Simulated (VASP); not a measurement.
# MoS2 with r2SCAN: from relaxation to properties

What structure and properties does r2SCAN give MoS2, and how near are they to the measured ones? The steps: full relaxation (r2SCAN), second relaxation, single point with fields (r2SCAN), band structure (r2SCAN), total and projected DOS (r2SCAN), zone-centre phonons (r2SCAN), elastic constants (r2SCAN), optical spectrum (r2SCAN), independent-particle dielectric function (r2SCAN), bands along the symmetry lines (r2SCAN + SOC) and band structure (r2SCAN), changed input. Left out of this account: 1 further run (core levels: core levels are not valid at this level). The start is a cell from a database of measured crystal structures.

Method: r2SCAN; plane waves and PAW (Mo_sv, S), in the first sound run; inputs show where later runs differ, in VASP 6.6.1.

**What experiment says.**

“Pressure coefficients for direct optical transitions in MoS2, MoSe2, WS2, and WSe2 crystals and semiconductor to metal transitions” (2016, pmc:4877596) quotes from earlier work for MoS2, 2H (literature value): lattice constant c (c, literature experiment) 12.32 Å [literature value; a second literature value of 12.30 is listed beside it].

“Multiwavelength excitation Raman Scattering Analysis of bulk and 2 dimensional MoS2: Vibrational properties of atomically thin MoS2 layers” (2015, arxiv:1506.03228) reports for MoS2, 2H, by multiwavelength Raman scattering (natural single crystal, c-axis oriented, backscattering): Raman mode (E2g^2 at Gamma (low-frequency interlayer shear mode)) 32 cm⁻¹ [scale corrected to Si line at 520 cm-1]; Raman mode (E2g^1 at Gamma) 382.9 cm⁻¹ [scale corrected to Si line at 520 cm-1]; Raman mode (A1g at Gamma) 408.1 cm⁻¹ [scale corrected to Si line at 520 cm-1].

For MoS2, 2H hexagonal (bulk 2H-MoS2, 300 K), “A Comprehensive Multiphonon Spectral Analysis in MoS2” (2014, arxiv:1408.6748) quotes earlier work: infrared mode (E1u(Gamma)) 384 cm⁻¹ [Polar mode; TO or LO not stated]; infrared mode (A2u(Gamma)) 470 cm⁻¹ [Polar mode; TO or LO not stated].

“Tuning thermal conductivity in molybdenum disulfide by electrochemical intercalation” (2016, pmc:5078741) reports for MoS2, 2H, by picosecond interferometry (exfoliated bulk crystal; literature density and refractive index used): elastic constant C33 (C33) 52 GPa.

The database entry behind the starting cell differs from later determinations by our own check (about 0.3 % long), so it need not match the best structure at ambient conditions.

## (1) Set-up

Before any relaxation, the start is as follows. Symmetry: P6_3/mmc, No. 194, hexagonal system. Conventional cell: a = 3.169 Å, b = 3.169 Å, c = 12.324 Å, α = 90.00°, β = 90.00°, γ = 120.00°. Nearest to Mo lie 6 S at 2.41 Å. Nearest to S lie 3 Mo at 2.41 Å. Farther neighbours and most contacts between anions are not listed.

Structure file:

```xyz
6
Lattice="3.1690 0.0000 0.0000 -1.5845 2.7444 0.0000 0.0000 0.0000 12.3240" Properties=species:S:1:pos:R:3 pbc="T T T"
Mo    0.0000    1.8296    3.0810
Mo    1.5845    0.9148    9.2430
S     0.0000    1.8296    7.6779
S     1.5845    0.9148    1.5159
S     0.0000    1.8296   10.8081
S     1.5845    0.9148    4.6461
```

## (2) Full relaxation (r2SCAN)

The start need not lie at this functional's minimum. ISIF = 3 frees volume, shape and positions, and EDIFFG sets the threshold on forces and stress at which the search stops. r2SCAN adds the kinetic-energy density, costs more than a GGA and is run with LASPH.

INCAR reads:

```
SYSTEM = MoS2
PREC = Accurate
ENCUT = 400
EDIFF = 1E-06
NELM = 100
ISMEAR = 0
SIGMA = 0.05
LREAL = .FALSE.
ALGO = Normal
METAGGA = R2SCAN
LASPH = .TRUE.
NBANDS = 32
LORBIT = 11
LWAVE = .FALSE.
LCHARG = .FALSE.
KPAR = 4
IBRION = 2
NSW = 60
ISIF = 3
EDIFFG = -0.01
```

POSCAR reads:

```
MoS2
1.0
    3.1690000000      0.0000000000      0.0000000000
   -1.5845000000      2.7444345046      0.0000000000
    0.0000000000      0.0000000000     12.3240000000
Mo S
2 4
Direct
    0.3333333333      0.6666666667      0.2500000000
    0.6666666667      0.3333333333      0.7500000000
    0.3333333333      0.6666666667      0.6230000000
    0.6666666667      0.3333333333      0.1230000000
    0.3333333333      0.6666666667      0.8770000000
    0.6666666667      0.3333333333      0.3770000000
```

KPOINTS reads:

```
Automatic mesh
0
Gamma
8 8 2
0 0 0
```

PAW data sets: Mo_sv and S (PBE family, release 64).

The run is started by

```console
mpirun -np 4 vasp_std
```

The log of the run:

```text
[banner, memory and clock lines left out]
running    4 mpi-ranks, on    1 nodes
 distrk:  each k-point on    1 cores,    4 groups
 distr:  one band on    1 cores,    1 groups

 POSCAR found type information on POSCAR MoS
 POSCAR found :  2 types and       6 ions
|                                                                             |
|               ----> ADVICE to this user running VASP <----                  |
|                                                                             |
|     You enforced a specific xc type in the INCAR file but a different       |
|     [... a line on the potential file left out ...]
|     I HOPE YOU KNOW WHAT YOU ARE DOING!                                     |
|                                                                             |

 LDA part: xc-table for (None), standard interpolation
 POSCAR, INCAR and KPOINTS ok, starting setup
 FFT: planning ... GRIDC
 FFT: planning ... GRID_SOFT
 FFT: planning ... GRID
 WAVECAR not read
 entering main loop
       N       E                     dE             d eps       ncg     rms          rms(c)
DAV:   1     0.327593749013E+03    0.32759E+03   -0.26806E+04  1448   0.129E+03
DAV:   2    -0.894485793379E+02   -0.41704E+03   -0.40573E+03  1600   0.361E+02
DAV:   3    -0.109006285897E+03   -0.19558E+02   -0.19398E+02  1664   0.712E+01
DAV:   4    -0.109349851339E+03   -0.34357E+00   -0.34257E+00  1536   0.966E+00
DAV:   5    -0.109360057288E+03   -0.10206E-01   -0.10201E-01  1696   0.146E+00    0.380E+01
DAV:   6    -0.904032796104E+02    0.18957E+02   -0.22275E+01  1496   0.319E+01    0.133E+01
DAV:   7    -0.901251783220E+02    0.27810E+00   -0.44924E+00  1392   0.119E+01    0.664E+00
DAV:   8    -0.900412930870E+02    0.83885E-01   -0.95274E-01  1592   0.568E+00    0.364E+00
DAV:   9    -0.900429095162E+02   -0.16164E-02   -0.88080E-02  1600   0.177E+00    0.839E-01
DAV:  10    -0.900393195182E+02    0.35900E-02   -0.32366E-02  1568   0.987E-01    0.425E-01
DAV:  11    -0.900394038840E+02   -0.84366E-04   -0.16351E-03  1560   0.217E-01    0.282E-01
DAV:  12    -0.900392531349E+02    0.15075E-03   -0.85342E-04  1616   0.170E-01    0.111E-01
DAV:  13    -0.900392999108E+02   -0.46776E-04   -0.14744E-04  1632   0.777E-02    0.251E-02
DAV:  14    -0.900392991207E+02    0.79017E-06   -0.74947E-06  1504   0.169E-02
   1 F= -.90039299E+02 E0= -.90039299E+02  d E =-.900393E+02
 curvature:   0.00 expect dE= 0.000E+00 dE for cont linesearch  0.000E+00
 trial: gam= 0.00000 g(F)=  0.110E-01 g(S)=  0.725E-02 ort = 0.000E+00 (trialstep = 0.100E+01)
 search vector abs. value=  0.183E-01
 bond charge predicted
       N       E                     dE             d eps       ncg     rms          rms(c)
DAV:   1    -0.900888915295E+02   -0.49592E-01   -0.18536E+00  1360   0.953E+00    0.168E+00
DAV:   2    -0.900548934979E+02    0.33998E-01   -0.16228E-01  1352   0.273E+00    0.614E-01
DAV:   3    -0.900497752462E+02    0.51183E-02   -0.13747E-02  1616   0.636E-01    0.311E-01
DAV:   4    -0.900491069274E+02    0.66832E-03   -0.47757E-03  1488   0.453E-01    0.254E-01
DAV:   5    -0.900490359493E+02    0.70978E-04   -0.47965E-04  1632   0.122E-01    0.127E-01
DAV:   6    -0.900490372052E+02   -0.12559E-05   -0.14084E-04  1600   0.581E-02    0.306E-02
DAV:   7    -0.900490324308E+02    0.47744E-05   -0.39223E-05  1616   0.404E-02    0.117E-02
DAV:   8    -0.900490329311E+02   -0.50026E-06   -0.18595E-06  1024   0.798E-03
   2 F= -.90049033E+02 E0= -.90049033E+02  d E =-.973381E-02
[... from here on, the cycles between the ionic steps are left out ...]
   3 F= -.90049084E+02 E0= -.90049084E+02  d E =-.978464E-02
   4 F= -.90054074E+02 E0= -.90054074E+02  d E =-.499042E-02
   5 F= -.90056232E+02 E0= -.90056232E+02  d E =-.714797E-02
   6 F= -.90058055E+02 E0= -.90058055E+02  d E =-.182296E-02
   7 F= -.90062660E+02 E0= -.90062660E+02  d E =-.642816E-02
   8 F= -.90068043E+02 E0= -.90068043E+02  d E =-.118110E-01
   9 F= -.90063830E+02 E0= -.90063830E+02  d E =-.759855E-02
  10 F= -.90068802E+02 E0= -.90068802E+02  d E =-.125703E-01
  11 F= -.90068814E+02 E0= -.90068814E+02  d E =-.125823E-01
  12 F= -.90069284E+02 E0= -.90069284E+02  d E =-.470409E-03
  13 F= -.90069451E+02 E0= -.90069451E+02  d E =-.636705E-03
  14 F= -.90069463E+02 E0= -.90069463E+02  d E =-.648818E-03
 curvature:  -2.95 expect dE=-0.420E-03 dE for cont linesearch -0.626E-07
 trial: gam= 0.09771 g(F)=  0.423E-04 g(S)=  0.100E-03 ort =-0.214E-04 (trialstep = 0.343E+00)
 search vector abs. value=  0.345E-03
 bond charge predicted
       N       E                     dE             d eps       ncg     rms          rms(c)
DAV:   1    -0.900696053692E+02   -0.14350E-03   -0.44110E-03  1368   0.457E-01    0.909E-02
DAV:   2    -0.900695251399E+02    0.80229E-04   -0.57544E-04  1472   0.163E-01    0.443E-02
DAV:   3    -0.900695069953E+02    0.18145E-04   -0.55692E-05  1384   0.356E-02    0.166E-02
DAV:   4    -0.900695049491E+02    0.20462E-05   -0.11569E-05  1400   0.210E-02    0.131E-02
DAV:   5    -0.900695032620E+02    0.16870E-05   -0.90542E-07   672   0.603E-03    0.662E-03
DAV:   6    -0.900695019211E+02    0.13410E-05   -0.72233E-07   656   0.448E-03    0.158E-03
DAV:   7    -0.900695017430E+02    0.17805E-06   -0.11591E-07   640   0.244E-03
  15 F= -.90069502E+02 E0= -.90069502E+02  d E =-.389053E-04
 trial-energy change:   -0.000039  1 .order   -0.000039   -0.000048   -0.000030
 step:   0.8910(harm=  0.8910)  dis= 0.00158  next Energy=   -90.069525 (dE=-0.625E-04)
 reached required accuracy - stopping structural energy minimisation
```

Run time: 16 min. Hardware: 4 MPI ranks of AMD EPYC 7R43, shared host; peak memory 0.85 GiB.

The logs omit lines about the potential files and the build; timing stands in the text.

Parts of OUTCAR (step 2):

```text
ion  position               nearest neighbor table
   1  0.333  0.667  0.250-   4 2.41   6 2.41   4 2.41   6 2.41   4 2.41   6 2.41
   2  0.667  0.333  0.750-   3 2.41   5 2.41   3 2.41   5 2.41   3 2.41   5 2.41
   3  0.333  0.667  0.623-   2 2.41   2 2.41   2 2.41
   4  0.667  0.333  0.123-   1 2.41   1 2.41   1 2.41
   5  0.333  0.667  0.877-   2 2.41   2 2.41   2 2.41
   6  0.667  0.333  0.377-   1 2.41   1 2.41   1 2.41

  LATTYP: Found a hexagonal cell.
 ALAT       =     3.1690000000
 C/A-ratio  =     3.8889239508

 Subroutine GETGRP returns: Found 24 space group operations
 (whereof 12 operations were pure point group operations)

The static configuration has the point symmetry D_3d.
 The point group associated with its full space group is D_6h.

 Found     20 irreducible k-points:

   k-points           NKPTS =     20   k-points in BZ     NKDIM =     20   number of bands    NBANDS=     32

   dimension x,y,z NGX =    24 NGY =   24 NGZ =   80
   dimension x,y,z NGXF=    48 NGYF=   48 NGZF=  160

   ENCUT  =  400.0 eV  29.40 Ry    5.42 a.u.   5.17  5.17 20.10*2*pi/ulx,y,z

   NELECT =      52.0000    total number of electrons

 k-points in reciprocal lattice and weights: Automatic mesh
   0.00000000  0.00000000  0.00000000       0.008
   0.12500000  0.00000000  0.00000000       0.047
   0.25000000  0.00000000  0.00000000       0.047
   0.37500000 -0.00000000  0.00000000       0.047
   0.50000000  0.00000000  0.00000000       0.023
   0.12500000  0.12500000  0.00000000       0.047
   0.25000000  0.12500000  0.00000000       0.094
   0.37500000  0.12500000  0.00000000       0.094
   0.25000000  0.25000000  0.00000000       0.047
[...]
0.25000000  0.25000000  0.50000000       0.047
   0.37500000  0.25000000  0.50000000       0.047

 average (electrostatic) potential at core
       1 -80.6528       2 -80.6528       3 -88.0563       4 -88.0563       5 -88.0563
       6 -88.0563

 E-fermi :   7.0293

 k-point     1 :       0.0000    0.0000    0.0000
  band No.  band energies     occupation
    ...
     22       4.4716      2.00000
     23       4.4716      2.00000
     24       5.2362      2.00000
     25       5.7593      2.00000
     26       6.7188      2.00000
     27       9.0405      0.00000
     28       9.0405      0.00000
     29       9.0570      0.00000
     30       9.0570      0.00000
     31       9.2520      0.00000
    ...

 k-point     2 :       0.1250    0.0000    0.0000
  band No.  band energies     occupation
    ...
     22       4.1229      2.00000
     23       4.6656      2.00000
     24       5.4993      2.00000
     25       5.7281      2.00000
     26       6.3249      2.00000
     27       8.7233      0.00000
     28       8.8523      0.00000
     29       8.9756      0.00000
     30       8.9875      0.00000
     31       9.0236      0.00000
    ...

 k-point     3 :       0.2500    0.0000    0.0000
  band No.  band energies     occupation
    ...
     22       4.1753      2.00000
     23       4.4436      2.00000
     24       5.0378      2.00000
     25       5.3297      2.00000
     26       5.4267      2.00000
     27       8.1924      0.00000
     28       8.5556      0.00000
     29       8.6860      0.00000
     30       8.9009      0.00000
     31       9.1009      0.00000
    ...

  Total        0.0320177      0.0320177     -0.0480887      0.0000000      0.0000000     -0.0000000
  in kB        0.4573163      0.4573163     -0.6868631      0.0000000      0.0000000     -0.0000000
  external PRESSURE =       0.0759232 kB  Pullay stress =       0.0000000 kB

  energy-cutoff  :      400.00
  volume of cell :      112.17
      direct lattice vectors                 reciprocal lattice vectors
     3.182058583 -0.000000000 -0.000000000     0.314261970  0.181439233  0.000000000
    -1.591029292  2.755743569  0.000000000     0.000000000  0.362878466  0.000000000
    -0.000000000 -0.000000000 12.791941526     0.000000000 -0.000000000  0.078174216

 POSITION                                       TOTAL-FORCE (eV/Angst)
 -----------------------------------------------------------------------------------
     -0.00000      1.83716      3.19799        -0.000000      0.000000      0.000000
      1.59103      0.91858      9.59396         0.000000      0.000000      0.000000
     -0.00000      1.83716      8.04055         0.000000      0.000000      0.009861
      1.59103      0.91858      1.64458        -0.000000     -0.000000      0.009861
     -0.00000      1.83716     11.14737         0.000000      0.000000     -0.009861
      1.59103      0.91858      4.75140        -0.000000     -0.000000     -0.009861
 -----------------------------------------------------------------------------------
    total drift:                               -0.000000      0.000000     -0.000000

  FREE ENERGIE OF THE ION-ELECTRON SYSTEM (eV)
  ---------------------------------------------------
  free  energy   TOTEN  =       -90.0695017430 eV

  energy  without entropy=      -90.0695017430  energy(sigma->0) =      -90.06950174

 reached required accuracy - stopping structural energy minimisation

 total charge
# of ion       s       p       d       tot
------------------------------------------
    1        2.284   6.222   3.904  12.409
    2        2.284   6.222   3.904  12.409
    3        1.355   2.364   0.000   3.719
    4        1.355   2.364   0.000   3.719
    5        1.355   2.364   0.000   3.719
    6        1.355   2.364   0.000   3.719
--------------------------------------------------
tot          9.987  21.901   7.808  39.696

[... 3 further parts left out ...]
```

CONTCAR:

```
MoS2
   1.00000000000000
     3.1820585831465156   -0.0000000000000000   -0.0000000000000000
    -1.5910292915732578    2.7557435693423979    0.0000000000000000
    -0.0000000000000000   -0.0000000000000000   12.7919415260432743
  Mo              S
     2     4
Direct
     0.3333333332999970    0.6666666667000030    0.2500000000000000
     0.6666666667000030    0.3333333332999970    0.7500000000000000
     0.3333333332999970    0.6666666667000030    0.6285634122086494
     0.6666666667000030    0.3333333332999970    0.1285634122086495
     0.3333333332999970    0.6666666667000030    0.8714365877913506
     0.6666666667000030    0.3333333332999970    0.3714365877913505
```

The gap is read on the k-mesh alone, so it is an upper bound where the band edges lie off the mesh. The bonds form layers, held to each other by dispersion, which r2SCAN holds only at short range, so the spacing between them may come out too wide. The PAW data sets were made with PBE, which is usual practice but a small mismatch for other functionals. The run keeps the 24 symmetry operations of its start, so it cannot find a distortion of lower symmetry.

Step by step:

```
step  energy less that of the first step (eV)  largest force (eV/Å)  pressure (GPa)  volume (Å³)
   1                                   0.0000                0.2388            0.57       107.18
   2                                  -0.0097                0.0645            0.32       108.16
   3                                  -0.0098                0.0531            0.31       108.23
   4                                  -0.0148                0.1198           -0.37       109.13
   5                                  -0.0169                0.1971           -1.13       110.18
   6                                  -0.0188                0.1808           -1.02       110.28
   7                                  -0.0234                0.1312           -0.70       110.55
   8                                  -0.0287                0.0312           -0.01       111.10
   9                                  -0.0245                0.1793            1.44       112.17
  10                                  -0.0295                0.0407            0.45       111.43
  11                                  -0.0295                0.0353            0.41       111.40
  12                                  -0.0300                0.0113            0.22       111.73
  13                                  -0.0302                0.0217           -0.03       112.21
  14                                  -0.0302                0.0148            0.02       112.12
  15                                  -0.0302                0.0099            0.01       112.17
```

```
conventional cell, symmetrised  before   after  change
                         a (Å)   3.169   3.182  +0.4 %
                         b (Å)   3.169   3.182  +0.4 %
                         c (Å)  12.324  12.792  +3.8 %
              volume (Å³/atom)   17.86   18.70  +4.7 %
```

The atoms that moved most (Å, as changes of fractional coordinates times the final cell):

```
atom     dx     dy      dz  length
  S3  0.000  0.000   0.071   0.071
  S5  0.000  0.000  -0.071   0.071
  S6  0.000  0.000  -0.071   0.071
  S4  0.000  0.000   0.071   0.071
```

The relaxed structure:

```xyz
6
Lattice="3.1821 0.0000 0.0000 -1.5910 2.7557 0.0000 0.0000 0.0000 12.7919" Properties=species:S:1:pos:R:3 pbc="T T T"
Mo    0.0000    1.8372    3.1980
Mo    1.5910    0.9186    9.5940
S     0.0000    1.8372    8.0405
S     1.5910    0.9186    1.6446
S     0.0000    1.8372   11.1474
S     1.5910    0.9186    4.7514
```

Numbers from this step:

- electrons: 52
- bands: 32
- irreducible k-points: 20
- symmetry operations: 24
- free energy (TOTEN): -90.0695 eV
- Fermi energy: 7.029 eV
- pressure: 0.007592 GPa
- metallic: no
- valence top at k: 0, 0, 0
- conduction bottom at k: 0.25, 0.125, 0
- least direct gap at k: 0.375, 0.25, 0
- SCF cycles over all ionic steps: 124
- gap on the k-mesh: 1.280 eV
- least direct gap on the k-mesh: 2.040 eV

It ends with a largest force of 0.010 eV/Å and a pressure of 0.01 GPa. The volume lies +4.7 % from that of the database's start.

[end of part 1 of 7]

[Lines on the potential files, build, host, timing and source positions are cut from VASP's logs without a mark.]

[Logs are printed without paths, hosts, clocks, repeated set-up lines and the standing remarks that a program may print on its own settings, such as how far it seeks lower states.]

[Hosts, paths, dates, database ids (printed as entryN), source tags and the programs' standing remarks are cut or masked in the printed files.]

[A measured line is paired with the nearest computed mode of its activity, which favours agreement.]

[In band tables of VASP the shares of atoms and orbitals are scaled to a sum of 1 inside the atoms' spheres.]
